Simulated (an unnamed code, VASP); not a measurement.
# SiGeO4 (amorphous 50SiO2-50GeO2 (mol %)) in two plane-wave programs

Wanted: the spread between two codes on one cell, functional and k mesh. Of the first pair: The structure shown is the start of the unnamed-code relaxation below; VASP solves that cell, so the two are compared at the walk's first step.

Calculated with the unnamed code; plane waves, with VASP 6.6.1 beside it; PBE.

## Step 1: The structure

The cell holds 96 atoms: 16 Si, 16 Ge and 64 O. Its edges and angles: a = 10.601 Å, b = 10.696 Å, c = 11.105 Å, α = 91.5°, β = 91.0°, γ = 91.6°. As first built, before any earlier steps moved the atoms or strained the cell (in the runner's words): 96 atoms (16 Si, 16 Ge, 64 O) placed at random at 2.94 g/cm^3, melted at 5000 K for 10 ps at fixed volume with the Morse and Coulomb pair potential with partial charges (Pedone, Malavasi, Menziani, Cormack and Segre, J. Phys. Chem. B 110, 11780 (2006)). Quenched from 5000 K to 300 K at 50 K/ps and fixed volume, held 5 ps, then minimised at fixed cell.

## Step 2: unnamed code: relaxation, PBE

The unnamed code runs on its default PAW (the set named soft_2) files.

The two programs are compared at the cell with which this relaxation starts, whose forces are those of its first step.

Contents of input.yaml:

```yaml
crystal:
  lattice:
    - [10.59997, -0.15057, -0.09375]
    - [-0.15057, 10.69357, -0.1411]
    - [-0.09375, -0.1411, 11.10397]
  atoms:
    - { symbol: Si, position: [0.49539, 0.23534, 0.64042] }
    - { symbol: Si, position: [0.45469, 0.15463, 0.89404] }
    - { symbol: Si, position: [0.82764, 0.1186, 0.68593] }
    - { symbol: Si, position: [0.22315, 0.96265, 0.22159] }
    - { symbol: Si, position: [0.71903, 0.88687, 0.73157] }
    - { symbol: Si, position: [0.1036, 0.84214, 0.43714] }
    - { symbol: Si, position: [0.45887, 0.61061, 0.37785] }
    - { symbol: Si, position: [0.80224, 0.3102, 0.89996] }
    - { symbol: Si, position: [0.09501, 0.75652, 0.98322] }
    - { symbol: Si, position: [0.03277, 0.36127, 0.02084] }
    - { symbol: Si, position: [0.71733, 0.70862, 0.13761] }
    - { symbol: Si, position: [0.61563, 0.47459, 0.76782] }
    - { symbol: Si, position: [0.08241, 0.46097, 0.62511] }
    - { symbol: Si, position: [0.85686, 0.33676, 0.51694] }
    - { symbol: Si, position: [0.85096, 0.89213, 0.978] }
    - { symbol: Si, position: [0.53104, 0.5086, 0.13179] }
    - { symbol: Ge, position: [0.09706, 0.98456, 0.66944] }
    - { symbol: Ge, position: [0.6759, 0.5378, 0.5287] }
    - { symbol: Ge, position: [0.20524, 0.22974, 0.62904] }
    - { symbol: Ge, position: [0.05215, 0.23572, 0.37065] }
    - { symbol: Ge, position: [0.55145, 0.15679, 0.37212] }
    - { symbol: Ge, position: [0.64218, 0.23281, 0.10788] }
    - { symbol: Ge, position: [0.81591, 0.79051, 0.50022] }
    - { symbol: Ge, position: [0.30159, 0.22959, 0.26682] }
    - { symbol: Ge, position: [0.17362, 0.58464, 0.41239] }
    - { symbol: Ge, position: [0.58726, 0.86357, 0.34978] }
    - { symbol: Ge, position: [0.99734, 0.08911, 0.13192] }
    - { symbol: Ge, position: [0.17603, 0.7058, 0.75835] }
    - { symbol: Ge, position: [0.31916, 0.36117, 0.01894] }
    - { symbol: Ge, position: [0.47952, 0.72476, 0.81579] }
[... 60 atom lines left out ...]
    - { symbol: O, position: [0.69945, 0.40914, 0.866] }
    - { symbol: O, position: [0.43805, 0.26449, 0.34331] }
    - { symbol: O, position: [0.5279, 0.55477, 0.2667] }
    - { symbol: O, position: [0.95526, 0.81976, 0.43204] }
    - { symbol: O, position: [0.52414, 0.57202, 0.82944] }
    - { symbol: O, position: [0.62471, 0.60661, 0.07556] }
kpoints:
  mp_grid: { grid: [1, 1, 1] }
hamiltonian:
  xc: pbe
scf:
  occupations: { method: fixed }
output:
  forces: true
  eigenvalues: true
  stress: true
relax:
  f_tol: 0.05
  max_steps: 70
```

Started as:

```console
> dft run input.yaml --threads 4 --pin off --max-ram 8192MiB --backend cpu --events-out ev --progress --plain --runs-dir out
```

Numbers of over 12 decimals in the logs are rounded to 6 here.

Output:

```text
Warning: output.stress: scf.convergence.dr2_threshold = 1e-7 eV (the SCF's general default) is looser than the 9.6e-9 eV advised for a printed stress (1e-10 eV for each atom of the cell: 96). What an SCF threshold leaves in a stress goes as its square root, and in the free energy as the threshold itself, and one threshold admits the most on a small cell: [figures from the program's tests cut] Every solve of this run  [...]
Engine: dft, aarch64-unknown-linux-gnu
Pseudopotentials: kind: paw
Pseudopotential: Si, paw, valence charge 4, recommended cutoff 420 eV (normal), Si.paw
Pseudopotential: Ge, paw, valence charge 14, recommended cutoff 420 eV (normal), Ge.paw
Pseudopotential: O, paw, valence charge 6, recommended cutoff 420 eV (normal), O.paw
Functional definition: PBE
  parameter kappa = 0.804
  parameter beta = 0.066725
  exchange = pbe_x(kappa = kappa, mu = beta*pi^2/3)
  correlation = pbe_c(beta = beta)
Crystal: 96 atoms, lattice volume = 1258.091 Å³
Basis set: ecut = 420 eV, 24605 PW (Γ), exchange–correlation on 144×144×150 points (8 copies of the dense FFT grid, shifted against one another)
Bands: 432, of which v1, the nominal top of the filled ones, is band 336 counted from 1 (335 counted from 0)
Symmetry: 1 space group operations
Space group: P1 (ITA 1), of the structure as read, at distance tolerance 1.1e-4 Å
k-points: 1
Non-local potential: Si, projectors of the file, l = 0: 2, l = 1: 2, l = 2: 2
Non-local potential: Ge, projectors of the file, l = 0: 2, l = 1: 2, l = 2: 3, l = 3: 1
Non-local potential: O, projectors of the file, l = 0: 2, l = 1: 2, l = 2: 1
PAW form: soft (Blöchl's): semilocal exchange-correlation on the pseudo side does not see the compensation charge
PAW one-centre angular grid: Si, 110 points (default); XC on 64 Gauss nodes
PAW one-centre angular grid: Ge, 590 points (default); XC on 64 Gauss nodes
PAW one-centre angular grid: O, 110 points (default); XC on 64 Gauss nodes
Initial density: superposition of atomic densities (neutral atoms: chi_scale 0, normalization atom), corrected by the library's trained network
Initial wavefunctions: pseudopotential atomic-orbital guess
Functional: x = pbe(κ = 0.804, μ = 0.219515), c = pbe(β = 0.066725)
SCF iter   1: F=—  HF=-115244.361199 eV  |F-HF|=—  |Δ(HF+E_count)|=         —  Δρ=2.17e-3  dr2=6.24e-2  ethr=1.77e-3  ⟨swp⟩=4.0  Hψ=1605  notcnv=0  defer=94
preconditioner: auto → Resta (q_TF=auto, 2.458 Å⁻¹)  ε∞=2.8  [insulator: Δε(μ)=4.272 eV  Ē_g=20.213 eV  n_scr=310 (ndim 8)  ℏωp=27.1 eV  f_vac=0.199  ε∞_Penn≈2.8]
SCF iter   2: F=—  HF=-115244.368927 eV  |F-HF|=—  |Δ(HF+E_count)|=   7.73e-3  Δρ=1.06e-3  dr2=1.20e-2  ethr=9.29e-6  ⟨swp⟩=2.0  Hψ=686  notcnv=0  defer=94
SCF iter   3: F=—  HF=-115244.372591 eV  |F-HF|=—  |Δ(HF+E_count)|=   3.66e-3  Δρ=4.11e-4  dr2=2.63e-3  ethr=1.78e-6  ⟨swp⟩=2.0  Hψ=537  notcnv=0  defer=94
SCF iter   4: F=—  HF=-115244.372976 eV  |F-HF|=—  |Δ(HF+E_count)|=   3.84e-4  Δρ=1.28e-4  dr2=2.18e-4  ethr=3.91e-7  ⟨swp⟩=2.0  Hψ=540  notcnv=0  defer=94
iter 5 did not close the SCF: its close was put off for the readings that it lacked (scf_convergence_deferred on its scf_iter line)
SCF iter   5: F=-115244.372981 eV  HF=-115244.373010 eV  |F-HF|=2.85e-5  |Δ(HF+E_count)|=   3.40e-5  Δρ=7.45e-5  dr2=5.83e-5  ethr=3.25e-8  ⟨swp⟩=2.0  Hψ=581  notcnv=0  defer=94
SCF iter   6: F=-115244.373007 eV  HF=-115244.373007 eV  |F-HF|=7.38e-7  |Δ(HF+E_count)|=   3.01e-6  Δρ=1.88e-5  dr2=3.89e-6  ethr=8.68e-9  ⟨swp⟩=12.0  Hψ=2349  notcnv=0
SCF 1 converged in 6 iterations: F = -115244.373007 eV  dr2 = 3.89e-6
  greatest PAW one-centre occupation: 0.999 electrons in one spin orbital (limit 2), on the Ge atom at site 23 (counted from 0), in its partial waves of l = 2
relax step   1: F+E_penalty+E_count = -115244.37300726 eV  Δ(F+E_penalty+E_count) = +0.000e0 eV  max|allowed force component| = 2.164e0 eV/Å  Δτ_max = 0.0000 Å  (6 SCF iters, dr2 threshold 6.25e-5 eV, accepted)
Initial density: handed on by an earlier stage of this run
Initial wavefunctions: those handed on with the density
[...]
--- Relaxed structure (8 steps of the walk, 8 accepted, 0 SCFs on fresh bases) ---
  F+E_penalty+E_count = -115250.07653882 eV   max|allowed force component| = 2.727e-2 eV/Å
  atoms:
    - { symbol: Si, position: [0.491435, 0.232812, 0.639489] }
    - { symbol: Si, position: [0.445982, 0.149419, 0.892818] }
    - { symbol: Si, position: [0.821167, 0.111123, 0.665741] }
    - { symbol: Si, position: [0.237196, 0.967292, 0.227654] }
    - { symbol: Si, position: [0.711056, 0.880028, 0.727520] }
    - { symbol: Si, position: [0.128312, 0.843976, 0.447007] }
    - { symbol: Si, position: [0.461761, 0.609921, 0.377772] }
    - { symbol: Si, position: [0.804175, 0.303585, 0.891878] }
    - { symbol: Si, position: [0.089124, 0.757492, 0.987521] }
    - { symbol: Si, position: [0.030470, 0.362766, 0.019582] }
    - { symbol: Si, position: [0.716642, 0.709450, 0.130903] }
    - { symbol: Si, position: [0.613877, 0.472985, 0.776479] }
    - { symbol: Si, position: [0.062997, 0.468601, 0.629844] }
    - { symbol: Si, position: [0.844615, 0.332936, 0.501237] }
    - { symbol: Si, position: [0.852996, 0.893700, 0.974705] }
    - { symbol: Si, position: [0.536468, 0.504325, 0.134158] }
    - { symbol: Ge, position: [0.106915, 0.995161, 0.674453] }
    - { symbol: Ge, position: [0.672692, 0.539222, 0.535079] }
    - { symbol: Ge, position: [0.199511, 0.249961, 0.639334] }
    - { symbol: Ge, position: [0.051895, 0.240399, 0.371690] }
    - { symbol: Ge, position: [0.560039, 0.163162, 0.371238] }
    - { symbol: Ge, position: [0.648594, 0.219067, 0.103637] }
    - { symbol: Ge, position: [0.826523, 0.789668, 0.499672] }
    - { symbol: Ge, position: [0.307177, 0.240926, 0.269390] }
    - { symbol: Ge, position: [0.179478, 0.579656, 0.414594] }
    - { symbol: Ge, position: [0.590504, 0.869627, 0.338393] }
    - { symbol: Ge, position: [0.998983, 0.084127, 0.133760] }
    - { symbol: Ge, position: [0.161147, 0.702254, 0.756537] }
    - { symbol: Ge, position: [0.319260, 0.366272, 0.018355] }
    - { symbol: Ge, position: [0.470284, 0.719004, 0.812383] }
    - { symbol: Ge, position: [0.362106, 0.902572, 1.001845] }
    - { symbol: Ge, position: [0.968846, 0.593114, 0.194064] }
    - { symbol: O, position: [0.773905, 0.638184, 0.455317] }
    - { symbol: O, position: [0.796559, 0.762790, 0.020990] }
    - { symbol: O, position: [0.986091, 0.108216, 0.290994] }
    - { symbol: O, position: [0.169275, 0.419434, 0.988799] }
    - { symbol: O, position: [0.574256, 0.176717, 0.529290] }
    - { symbol: O, position: [0.581599, 0.364184, 0.115754] }
    - { symbol: O, position: [0.815917, 0.642773, 0.221107] }
    - { symbol: O, position: [0.919161, 0.416221, 0.606936] }
    - { symbol: O, position: [0.140794, 0.863342, 0.754230] }
    - { symbol: O, position: [0.788944, 0.239410, 0.024130] }
    - { symbol: O, position: [0.055403, 0.616224, 0.659649] }
    - { symbol: O, position: [0.828520, 0.188751, 0.542074] }
    - { symbol: O, position: [0.091837, 0.202129, 0.520911] }
    - { symbol: O, position: [0.153677, 0.455402, 0.511192] }
    - { symbol: O, position: [0.676920, 0.171296, 0.253925] }
    - { symbol: O, position: [0.046559, 0.217736, 0.057392] }
    - { symbol: O, position: [0.036875, 0.588164, 0.336917] }
    - { symbol: O, position: [0.947417, 0.031175, 0.685067] }
    - { symbol: O, position: [0.921842, 0.338497, 0.376437] }
    - { symbol: O, position: [0.762318, 0.925024, 0.861767] }
    - { symbol: O, position: [0.261170, 0.090730, 0.315656] }
    - { symbol: O, position: [0.199960, 0.722060, 0.498152] }
    - { symbol: O, position: [0.391739, 0.503948, 0.080338] }
    - { symbol: O, position: [0.084707, 0.644445, 0.886171] }
[...]
- { symbol: O, position: [0.943576, 0.370052, 0.897637] }
    - { symbol: O, position: [0.485566, 0.810347, 0.947988] }
    - { symbol: O, position: [0.694700, 0.405553, 0.879939] }
    - { symbol: O, position: [0.451610, 0.282584, 0.339104] }
    - { symbol: O, position: [0.549504, 0.548746, 0.275101] }
    - { symbol: O, position: [0.975202, 0.827433, 0.444577] }
    - { symbol: O, position: [0.514864, 0.565012, 0.840310] }
    - { symbol: O, position: [0.623118, 0.605158, 0.065661] }
```

Wall time 2.8 min (4 threads of Arm Neoverse V1, shared host); peak memory 1.7 GiB.

Reading the cycles: dr2 is the Hartree energy of the density residual (eV), the measure of convergence; HF is the Harris–Foulkes estimate of the energy, which meets the free energy F at convergence.

## Step 3: VASP: single point, PBE, start cell, pair 1

The same cell, functional and mesh now go to VASP, with its own data sets.

Lines of VASP's logs that name or quote its potential files are left out.

Contents of INCAR:

```
SYSTEM = SiGeO4
PREC = Accurate
ENCUT = 520
EDIFF = 1E-06
NELM = 120
ISMEAR = 0
SIGMA = 0.01
LREAL = Auto
ALGO = Normal
GGA = PE
NBANDS = 408
LORBIT = 11
LWAVE = .FALSE.
LCHARG = .FALSE.
ISIF = 2
LASPH = .TRUE.
GGA_COMPAT = .FALSE.
EFERMI = MIDGAP
NCORE = 2
```

Contents of POSCAR:

```
SiGeO4
1.0
   10.5999700000     -0.1505700000     -0.0937500000
   -0.1505700000     10.6935700000     -0.1411000000
   -0.0937500000     -0.1411000000     11.1039700000
Si Ge O
16 16 64
Direct
    0.4953858652      0.2353427416      0.6404240362
    0.4546897754      0.1546266653      0.8940356457
    0.8276404560      0.1186041981      0.6859282171
    0.2231535072      0.9626501580      0.2215919692
    0.7190322794      0.8868684087      0.7315713577
    0.1036024889      0.8421397631      0.4371444316
    0.4588657714      0.6106105418      0.3778536698
    0.8022361332      0.3102030184      0.8999645427
    0.0950084473      0.7565235796      0.9832206426
    0.0327690215      0.3612708452      0.0208436633
    0.7173320956      0.7086245017      0.1376117552
    0.6156283476      0.4745875263      0.7678226308
    0.0824070224      0.4609695931      0.6251069183
    0.8568579543      0.3367590841      0.5169364777
    0.8509566405      0.8921271387      0.9779976283
    0.5310425321      0.5086004104      0.1317860869
    0.0970573660      0.9845609693      0.6694381091
    0.6759020593      0.5377970023      0.5286982021
    0.2052425507      0.2297419036      0.6290415114
    0.0521454242      0.2357163946      0.3706465541
    0.5514538380      0.1567894253      0.3721211229
    0.6421780644      0.2328141196      0.1078762160
    0.8159100609      0.7905061333      0.5002203702
    0.3015936963      0.2295921169      0.2668207728
    0.1736223245      0.5846439117      0.4123903747
    0.5872582371      0.8635728676      0.3497763045
    0.9973410145      0.0891081307      0.1319234362
    0.1760257221      0.7057986541      0.7583495454
    0.3191572431      0.3611728918      0.0189375950
    0.4795209850      0.7247635346      0.8157910393
[... 60 atom lines left out ...]
    0.6994540560      0.4091439029      0.8659969383
    0.4380492393      0.2644858441      0.3433083905
    0.5279011012      0.5547743134      0.2667036550
    0.9552607398      0.8197630922      0.4320368541
    0.5241419626      0.5720216640      0.8294376305
    0.6247113304      0.6066098461      0.0755639052
```

Contents of KPOINTS:

```
Automatic mesh
0
Gamma
1 1 1
0 0 0
```

Potentials, in the order of the species: Si, Ge_d and O (PBE family, release 64).

Started as:

```console
> mpirun -np 8 vasp_gam
```

Output:

```text
[banner, memory and clock lines left out]
running    8 mpi-ranks, on    1 nodes
[...]
LDA part: xc-table for (Slater+PW92), standard interpolation
 POSCAR, INCAR and KPOINTS ok, starting setup
[...]
entering main loop
       N       E                     dE             d eps       ncg     rms          rms(c)
DAV:   1     0.214208508448E+05    0.21421E+05   -0.22551E+05  1136   0.370E+03
DAV:   2     0.452338531644E+04   -0.16897E+05   -0.15725E+05   864   0.115E+03
DAV:   3    -0.189883575632E+03   -0.47133E+04   -0.44755E+04   904   0.373E+02
DAV:   4    -0.751810161850E+03   -0.56193E+03   -0.55296E+03   960   0.155E+02
[...]
DAV:  16    -0.671618834885E+03    0.12193E-04   -0.42217E-05  1112   0.478E-02    0.744E-03
DAV:  17    -0.671618834797E+03    0.88359E-07   -0.44299E-05  1088   0.239E-02    0.513E-03
DAV:  18    -0.671618834516E+03    0.28074E-06   -0.68437E-06   888   0.150E-02
   1 F= -.67161883E+03 E0= -.67161883E+03  d E =0.000000E+00
```

Parts of OUTCAR (step 3):

```text
  Total      153.3649718    156.3308422    151.4462595      0.3445730      1.2102821     -2.2378696
  in kB      195.3100796    199.0871114    192.8666021      0.4388133      1.5412926     -2.8499238
  external PRESSURE =     195.7545977 kB  Pullay stress =       0.0000000 kB

 POSITION                                       TOTAL-FORCE (eV/Angst)
 -----------------------------------------------------------------------------------
      5.15560      2.35170      7.03160         0.488920     -0.451019     -0.226849
      4.71260      1.45890      9.86290         0.045369     -0.127717     -0.310164
      8.69080      1.04690      7.52220        -0.188583     -0.061084     -0.082905
      2.19970     10.22930      2.30380         0.393045     -0.543226     -0.001793
      7.41960      9.27230      7.93080        -0.388335     -0.215446     -0.133968
      0.93040      8.92820      4.72550        -0.074756     -0.044894     -0.294367
      4.73660      6.40720      4.06650        -0.274436      0.108568      0.413079
      8.37260      3.06940      9.87420        -0.103628      0.132403      0.131313
[...]
1.65730      4.15290     10.86650         0.322850      0.933836     -0.773472
      5.98760      1.78500      5.77360         0.988121     -0.437824     -0.153735
      6.08730      3.89290      1.30740         0.132214     -0.568477      0.131049
      8.70020      6.72480      2.07640        -0.052443     -0.319631      0.949812
      9.81690      4.31420      6.59950        -0.917911      0.607854      0.961889
[...]
-----------------------------------------------------------------------------------
    total drift:                                0.021844     -0.019587      0.015932

  FREE ENERGIE OF THE ION-ELECTRON SYSTEM (eV)
  ---------------------------------------------------
  free  energy   TOTEN  =      -671.6188345161 eV

  energy  without entropy=     -671.6188345161  energy(sigma->0) =     -671.61883452

[... 3 further parts left out ...]
[key lines of the parts left out:]
E-fermi :   3.2314
```

The run ends at a pressure of 19.58 GPa, with forces up to 2.2 eV/Å.

## Step 4: Side by side

Known differences besides the potentials themselves: fixed occupations in the unnamed code, narrow Gaussian smearing in VASP; the cutoff is 420 eV in the unnamed code and 520 eV in VASP (PREC = Accurate, projectors in real space). Total energies have different zeros and are not compared.

Forces on 10 of the 96 atoms, those with the largest forces and the largest differences (eV/Å; atoms numbered as in POSCAR):

| atom | unnamed code x, y, z | VASP x, y, z |
| --- | --- | --- |
| O38 | 0.068, -0.412, 0.154 | 0.132, -0.568, 0.131 |
| O48 | 0.509, -0.451, -0.242 | 0.470, -0.578, -0.170 |
| O51 | -0.413, 0.922, -1.499 | -0.304, 0.864, -1.542 |
| O56 | -0.299, -2.164, 0.164 | -0.268, -2.199, 0.088 |
| O66 | 0.960, -0.125, 1.526 | 0.930, -0.117, 1.469 |
| O75 | 0.301, -0.014, 1.866 | 0.344, -0.108, 1.851 |
| O76 | 1.402, 1.205, 0.478 | 1.420, 1.222, 0.361 |
| O82 | -1.539, 0.401, -1.037 | -1.562, 0.408, -1.056 |
| O88 | 0.101, 0.353, -0.686 | 0.249, 0.410, -0.644 |
| O89 | 0.607, 1.006, -1.499 | 0.613, 1.019, -1.521 |

The forces differ by 50 meV/Å r.m.s., which is 7.9 % of the r.m.s. force of 0.638 eV/Å (both taken over all components).

## Step 5: unnamed code: relaxation, PBE

This run makes the geometry at which the two programs are then compared.

The structure compared here is the end of the unnamed-code relaxation.

This is the run of step 2 again, met here at its other cell.

[end of part 1 of 2]

[Lines on the potential files, build, host, timing and source positions are cut from VASP's logs without a mark.]

[Logs are printed without paths, hosts, clocks, repeated set-up lines and the standing remarks that a program may print on its own settings, such as how far it seeks lower states.]

[Hosts, paths, dates, database ids (printed as entryN), source tags and the programs' standing remarks are cut or masked in the printed files.]

[VASP runs that did not converge can be left out without a line of their own.]
